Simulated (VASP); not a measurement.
Wanted: the native input for a VASP 6.6.1 run.

```yaml
Task: md scan
Functional: PBEsol
Potentials_or_basis: VASP PAW PBE potentials, release 64 (Au, Mg)
Cutoff: 270 eV
k_mesh: 7 × 7 × 7
Occupations: methfessel-paxton, width 0.4 eV
Spin: no spin polarisation
Mode_name: optical mode at Gamma along x
Step_ang: 0.08
Start_ang: -0.32
Mode_mass_amu: 21.6353
Ladder: scan
Ladder_role: point
Ladder_axis: SIGMA
Ladder_value: 0.4
Further_INCAR_settings: ALGO = Normal; EDIFF = 0.001; ISYM = 0; IBRION = 0; POTIM = 1; NSW = 9
```

The structure of MgAu lies in POSCAR:

```
MgAu
1.0
    3.2590000000      0.0000000000      0.0000000000
    0.0000000000      3.2590000000      0.0000000000
    0.0000000000      0.0000000000      3.2590000000
Au Mg
1 1
Direct
   -0.0107853844      0.0000000000      0.0000000000
    0.5874042443      0.5000000000      0.5000000000

    0.0087873919   0.0000000000   0.0000000000
   -0.0712126081   0.0000000000   0.0000000000
```

One way to write it, as run:

INCAR

```
GGA = PS
PREC = Accurate
ENCUT = 270
EDIFF = 0.001
ALGO = Normal
LREAL = False
LASPH = True
ISMEAR = 1
SIGMA = 0.4
ISYM = 0
LWAVE = False
LCHARG = False
IBRION = 0
SMASS = -2
POTIM = 1
NSW = 9
NELMIN = 4
KPAR = 2
```

KPOINTS

```
Automatic mesh
0
Gamma
  7 7 7
  0 0 0
```

Potentials or basis: VASP PAW PBE potentials, release 64 (Au, Mg).

Launch:

```sh
$ cat potpaw_PBE.64/Au/POTCAR potpaw_PBE.64/Mg/POTCAR > POTCAR
$ mpirun -np 2 vasp_std > vasp.out
```

It took 27 s on 2 MPI ranks on Intel(R) Xeon(R) Platinum 8375C CPU @ 2.90GHz (Ice Lake), with other jobs on the host, peak memory 0.17 GiB a rank.
